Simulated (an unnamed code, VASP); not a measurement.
**In17Se19 (Se_In): VASP beside the unnamed code**

Wanted: the spread between two codes on one cell, functional and k mesh. The structure shown is the end of the unnamed-code relaxation below.

Calculated with the unnamed code; plane waves, with VASP 6.6.1 beside it; PBEsol.

### Step 1. Set-up

The cell holds 36 atoms: 17 In and 19 Se. Its edges and angles: a = 11.988 Å, b = 11.988 Å, c = 25.000 Å, α = 90.0°, β = 90.0°, γ = 120.0°. It derives from InSe (InSe monolayer (from P-6m2)), repeated 3×3×1. Vacuum lies along c. Nearest the centre at fractional (0.333, 0.667, 0.445): Se28 at 0.36 Å, In11 at 2.51 Å, Se30 at 2.71 Å, Se23 at 2.72 Å, Se21 at 2.72 Å, In17 at 4.11 Å, In6 at 4.11 Å, In13 at 4.11 Å. The cell carries charge +1.

### Step 2. The unnamed code: relaxation, PBEsol

The unnamed code runs on its PAW soft_1 files.

This run makes the geometry at which the two programs are then compared.

input.yaml reads:

```yaml
crystal:
  lattice:
    - [11.98819588, 8.6e-07, 0.0]
    - [-5.99409868, 10.38208175, 0.0]
    - [0.0, 0.0, 25.0]
  atoms:
    - { symbol: In, position: [0.0, 0.0, 0.55546662] }
    - { symbol: In, position: [0.0, 0.0, 0.44453338] }
    - { symbol: Se, position: [0.22222222, 0.11111111, 0.6067917] }
    - { symbol: Se, position: [0.22222222, 0.11111111, 0.3932083] }
    - { symbol: In, position: [-0.0083215, 0.32912106, 0.55688914] }
    - { symbol: In, position: [-0.01222127, 0.32693793, 0.44667894] }
    - { symbol: Se, position: [0.22528123, 0.45060424, 0.59864772] }
    - { symbol: Se, position: [0.21516308, 0.43013122, 0.39804683] }
    - { symbol: In, position: [-0.00827034, 0.66260272, 0.5569606] }
    - { symbol: In, position: [-0.01218273, 0.66079119, 0.44675865] }
    - { symbol: Se, position: [0.22533917, 0.77470909, 0.59869895] }
    - { symbol: Se, position: [0.21527231, 0.7850244, 0.39811376] }
    - { symbol: In, position: [0.3374391, 0.00836965, 0.55702948] }
    - { symbol: In, position: [0.33932343, 0.01235611, 0.4468347] }
    - { symbol: Se, position: [0.55639178, 0.11283246, 0.60977086] }
    - { symbol: Se, position: [0.55609602, 0.11220148, 0.39231245] }
    - { symbol: In, position: [0.33743211, 0.32910406, 0.55697305] }
    - { symbol: In, position: [0.33920111, 0.32691303, 0.446774] }
    - { symbol: Se, position: [0.55637959, 0.4435994, 0.6097034] }
    - { symbol: Se, position: [0.55610181, 0.44388683, 0.39230677] }
    - { symbol: In, position: [0.33341656, 0.66672825, 0.54519961] }
    - { symbol: Se, position: [0.33324263, 0.6665949, 0.43038491] }
    - { symbol: Se, position: [0.54940422, 0.77470318, 0.59877149] }
    - { symbol: Se, position: [0.56947318, 0.78477465, 0.39818845] }
    - { symbol: In, position: [0.67086932, 0.00831566, 0.55708802] }
    - { symbol: In, position: [0.67288142, 0.01227849, 0.44688348] }
    - { symbol: Se, position: [0.88888889, 0.11111111, 0.6067917] }
    - { symbol: Se, position: [0.88888889, 0.11111111, 0.3932083] }
    - { symbol: In, position: [0.66666667, 0.33333333, 0.55546662] }
    - { symbol: In, position: [0.66666667, 0.33333333, 0.44453338] }
    - { symbol: Se, position: [0.88735872, 0.4436562, 0.60969578] }
    - { symbol: Se, position: [0.88787535, 0.44396866, 0.39225274] }
    - { symbol: In, position: [0.67090846, 0.66262086, 0.55702523] }
    - { symbol: In, position: [0.67291384, 0.660664, 0.44682465] }
    - { symbol: Se, position: [0.88888889, 0.77777778, 0.6067917] }
    - { symbol: Se, position: [0.88888889, 0.77777778, 0.3932083] }
total_charge: 1
basis:
  ecutwfc: 420
  xc_grid: 2
hamiltonian:
  xc: pbesol
  pseudopotentials: { kind: paw, paw: { folder: soft_1 }, xc_functional: pbe }
kpoints:
  mp_grid: { grid: [2, 2, 1] }
scf:
  occupations: { method: fermi_dirac, width: 0.01 }
  max_iter: 60
output:
  forces: true
relax:
  f_tol: 0.05
  max_steps: 12
  escape_saddle: false
```

Started as:

```bash
$ dft run input.yaml --threads 32 --pin off --max-ram 84787MiB --backend cuda --events-out ev --progress --plain --runs-dir out --max-vram 78GiB
```

Log:

```text
[...]
Engine: dft, aarch64-unknown-linux-gnu
[...]
Pseudopotential: In, paw, valence charge 13, recommended cutoff 420 eV (normal), soft_1/In.paw
Pseudopotential: Se, paw, valence charge 16, recommended cutoff 420 eV (normal), soft_1/Se.paw
Functional definition: PBEsol
[...]
Crystal: 36 atoms, lattice volume = 3111.561 Å³
Basis set: ecut = 420 eV, 60701 PW (Γ), exchange–correlation on 162×162×360 points (8 copies of the dense FFT grid, shifted against one another)
Bands: 315, of which v1, the nominal top of the filled ones, is band 262 counted from 1 (261 counted from 0)
[...]
Space group: P1 (ITA 1), of the structure as read, at distance tolerance 1.5e-4 Å
k-points: 4
[...]
relax step   1: F+E_penalty+E_count = -197005.90287605 eV  Δ(F+E_penalty+E_count) = +0.000e0 eV  max|allowed force component| = 4.364e-1 eV/Å  Δτ_max = 0.0000 Å  (9 SCF iters, dr2 threshold 6.25e-5 eV [...]
[...]
preconditioner: auto → Resta (q_TF=auto, 2.027 Å⁻¹)  ε∞=1.8  [insulator: Δε(μ)=1.174 eV  Ē_g=13.599 eV  σ=0.010 eV  W_gap=1.00  n_scr=412 (ndim 8)  ℏωp=12.2 eV  f_vac=0.656  D(μ)=0.00/eV (n_scr^D=0)   [...]
SCF iter   2: F=—  HF=-197005.917880 eV  |F-HF|=—  |Δ(HF+E_count)|=   1.57e-2  Δρ=7.01e-4  dr2=3.07e-2  ethr=1.97e-5  ⟨swp⟩=3.8  Hψ=1665  notcnv=0  defer=193
[...]
SCF iter   7: F=-197005.914341 eV  HF=-197005.914341 eV  |F-HF|=3.40e-7  |Δ(HF+E_count)|=   9.63e-6  Δρ=1.33e-5  dr2=6.17e-6  ethr=2.27e-9  ⟨swp⟩=4.0  Hψ=4040  notcnv=0
[...]
SCF 4 converged in 5 iterations: F = -197005.974359 eV  dr2 = 1.08e-8
relax step   4: F+E_penalty+E_count = -197005.97435937 eV  Δ(F+E_penalty+E_count) = -1.902e-6 eV  max|allowed force component| = 2.250e-2 eV/Å  Δτ_max = 0.0000 Å  (5 SCF iters, accepted)
SCF converged after 5 iterations
[...]
--- Relaxed structure (4 steps of the walk, 4 accepted, 0 SCFs on fresh bases) ---
[...]
```

It took 5.4 s on 1 × NVIDIA GB200 (shared by up to 2 runs) with 32 threads of Arm Neoverse V2, shared host; peak memory 1.5 GiB.

### Step 3. VASP: single point, PBEsol

The same cell, functional, mesh and smearing now go to VASP, with its own data sets.

Lines of VASP's logs that name or quote its potential files are left out.

INCAR reads:

```
SYSTEM = In17Se19
PREC = Accurate
ENCUT = 400
EDIFF = 1E-06
NELM = 120
ISMEAR = -1
SIGMA = 0.01
LREAL = Auto
ALGO = Normal
GGA = PS
NELECT = 334
NBANDS = 196
LORBIT = 11
LWAVE = .FALSE.
LCHARG = .FALSE.
ISIF = 2
LASPH = .TRUE.
GGA_COMPAT = .FALSE.
EFERMI = MIDGAP
KPAR = 4
```

POSCAR reads:

```
In17Se19
1.0
   11.9881958800      0.0000008600      0.0000000000
   -5.9940986800     10.3820817500      0.0000000000
    0.0000000000      0.0000000000     25.0000000000
In Se
17 19
Direct
    0.0000082500      0.0000065100      0.5561400000
    0.9999961500      0.9999973800      0.4448900000
    0.9918800000      0.3292200000      0.5567600000
    0.9879400000      0.3272300000      0.4465300000
    0.9918800000      0.6626700000      0.5567700000
    0.9879500000      0.6607100000      0.4465400000
    0.3373500000      0.0081500000      0.5568000000
    0.3393100000      0.0120800000      0.4465700000
    0.3373500000      0.3292100000      0.5567800000
    0.3392900000      0.3272300000      0.4465500000
    0.3333500000      0.6666800000      0.5450900000
    0.6708100000      0.0081500000      0.5568100000
    0.6727400000      0.0120800000      0.4465800000
    0.6666800000      0.3333400000      0.5562900000
    0.6666800000      0.3333400000      0.4445800000
    0.6708100000      0.6626700000      0.5568000000
    0.6727400000      0.6606900000      0.4465600000
    0.2200100000      0.1100200000      0.6093800000
    0.2207400000      0.1103500000      0.3919400000
    0.2252600000      0.4505200000      0.5986700000
    0.2152900000      0.4305400000      0.3978000000
    0.2252600000      0.7747400000      0.5986700000
    0.2153100000      0.7847600000      0.3978100000
    0.5565300000      0.1130500000      0.6093800000
    0.5560700000      0.1121400000      0.3920000000
    0.5565200000      0.4434800000      0.6093700000
    0.5560700000      0.4439400000      0.3919900000
    0.3333400000      0.6666700000      0.4302700000
    0.5494900000      0.7747400000      0.5986900000
    0.5694000000      0.7847100000      0.3978300000
    0.8900400000      0.1100500000      0.6093700000
    0.8895700000      0.1103100000      0.3919500000
    0.8870000000      0.4435000000      0.6093600000
    0.8878600000      0.4439300000      0.3919800000
    0.8900200000      0.7800000000      0.6093700000
    0.8896000000      0.7792600000      0.3919400000
```

KPOINTS reads:

```
Automatic mesh
0
Gamma
2 2 1
0 0 0
```

Potentials, in the order of the species: In_d and Se (PBE family, release 64).

Started as:

```bash
$ mpirun -np 4 vasp_std
```

Log:

```text
[banner, memory and clock lines left out]
running    4 mpi-ranks, on    1 nodes
[...]
|                                                                             |
|               ----> ADVICE to this user running VASP <----                  |
|                                                                             |
|     You enforced a specific xc type in the INCAR file but a different       |
|     [... a line on the potential file left out ...]
|     I HOPE YOU KNOW WHAT YOU ARE DOING!                                     |
|                                                                             |

 LDA part: xc-table for (Slater+PW92), standard interpolation
 POSCAR, INCAR and KPOINTS ok, starting setup
[...]
entering main loop
       N       E                     dE             d eps       ncg     rms          rms(c)
DAV:   1     0.284164454530E+04    0.28416E+04   -0.11773E+05  1944   0.115E+03
DAV:   2     0.235604263973E+03   -0.26060E+04   -0.25589E+04  1876   0.321E+02
[...]
DAV:   5    -0.140377724227E+03   -0.52307E+00   -0.52263E+00  2024   0.660E+00BRMIX: very serious problems
 the old and the new charge density differ
 old charge density:   335.00000 new  334.00000
BRMIX: very serious problems
 the old and the new charge density differ
 old charge density:   335.00000 new  334.00000
BRMIX: very serious problems
 the old and the new charge density differ
 old charge density:   335.00000 new  334.00000
BRMIX: very serious problems
 the old and the new charge density differ
 old charge density:   335.00000 new  334.00000
    0.216E+01
DAV:   6    -0.136233544773E+03    0.41442E+01   -0.70769E+00  2104   0.184E+01    0.128E+01
DAV:   7    -0.135984876597E+03    0.24867E+00   -0.57265E+00  2240   0.780E+00    0.324E+00
DAV:   8    -0.135900029322E+03    0.84847E-01   -0.73903E-01  2056   0.425E+00    0.248E+00
DAV:   9    -0.135866575755E+03    0.33454E-01   -0.14138E-01  2176   0.996E-01    0.113E+00
[...]
DAV:  24    -0.135780944450E+03   -0.28815E-05   -0.21445E-08   928   0.140E-03    0.334E-04
DAV:  25    -0.135780947201E+03   -0.27510E-05   -0.16156E-09   896   0.758E-04    0.184E-04
DAV:  26    -0.135780948124E+03   -0.92206E-06    0.14973E-08   856   0.706E-04
   1 F= -.13578095E+03 E0= -.13578095E+03  d E =0.000000E+00
```

OUTCAR, selected parts (step 3):

```text
  Total       -0.4069717     -0.4054741     -4.2032104     -0.0006833     -0.0008346      0.0007971
  in kB       -0.2095543     -0.2087831     -2.1642798     -0.0003518     -0.0004297      0.0004104
  external PRESSURE =      -0.8608724 kB  Pullay stress =       0.0000000 kB

 POSITION                                       TOTAL-FORCE (eV/Angst)
 -----------------------------------------------------------------------------------
      0.00006      0.00007     13.90350         0.000327      0.000344     -0.017388
      5.99407     10.38206     11.12225         0.000674     -0.000352      0.019589
      9.91747      3.41799     13.91900        -0.001275      0.001066     -0.021548
      9.88217      3.39733     11.16325        -0.000173     -0.006741      0.020216
      7.91874      6.87989     13.91925        -0.000336     -0.001931     -0.021823
      7.88338      6.85955     11.16350        -0.006418      0.002946      0.019214
      3.99537      0.08461     13.92000         0.001143      0.001093     -0.022222
      3.99531      0.12542     11.16425        -0.005531      0.003934      0.019481
      2.07090      3.41789     13.91950         0.001196      0.000582     -0.021579
      2.10603      3.39733     11.16375         0.001433     -0.007054      0.019343
      0.00012      6.92153     13.62725         0.000843     -0.000187      0.001016
      7.99295      0.08461     13.92025        -0.001076      0.000185     -0.022460
      7.99253      0.12542     11.16450         0.005428      0.002977      0.019933
      5.99422      3.46076     13.90725         0.000371      0.000281      0.004722
[...]
-----------------------------------------------------------------------------------
    total drift:                               -0.001910      0.001409     -0.029931

  FREE ENERGIE OF THE ION-ELECTRON SYSTEM (eV)
  ---------------------------------------------------
  free  energy   TOTEN  =      -135.7809481235 eV

  energy  without entropy=     -135.7809481235  energy(sigma->0) =     -135.78094812

[... 3 further parts left out ...]
[key lines of the parts left out:]
E-fermi :  -3.2208
```

The cell is charged against a uniform background.

### Step 4. Differences

Known differences besides the potentials themselves: the cutoff is 420 eV in the unnamed code and 400 eV in VASP (PREC = Accurate, projectors in real space); the unnamed code makes its cores anew for this functional, VASP keeps those of its PBE data sets. Total energies have different zeros and are not compared.

The two programs side by side:

| quantity | unnamed code | VASP | difference |
| --- | --- | --- | --- |
| gap on the k mesh (eV) | 1.175 | 1.173 | +0.002 |

The largest component of a force difference here is 24 meV/Å. A gap on the mesh is an upper bound, since the band edges may lie between its points. The cell carries a charge of +1 e against a uniform background, so its pressure also hangs on how the neutralising background is counted, and in a defect's cell a gap may be the spacing between its levels.

### Step 5. Outcome

```
difference in gap on the k mesh (single point, PBEsol) : 0.0022 eV
r.m.s. force difference (single point, PBEsol)         : 10.0 meV/Å
```

What this shows: The r.m.s. force difference is 10.0 meV/Å (single point, PBEsol), within the 12 meV/Å picked in this series as the mark of a large difference. The data sets hold unlike numbers of valence electrons (524 in the unnamed code and 334 in VASP), so part of the differences may come from the potentials. How closely two codes agree says nothing of how well the functional describes the real material.

[Lines on the potential files, build, host, timing and source positions are cut from VASP's logs without a mark.]

[Logs are printed without paths, hosts, clocks, repeated set-up lines and the standing remarks that a program may print on its own settings, such as how far it seeks lower states.]

[Hosts, paths, dates, database ids (printed as entryN), source tags and the programs' standing remarks are cut or masked in the printed files.]

[VASP runs that did not converge can be left out without a line of their own.]
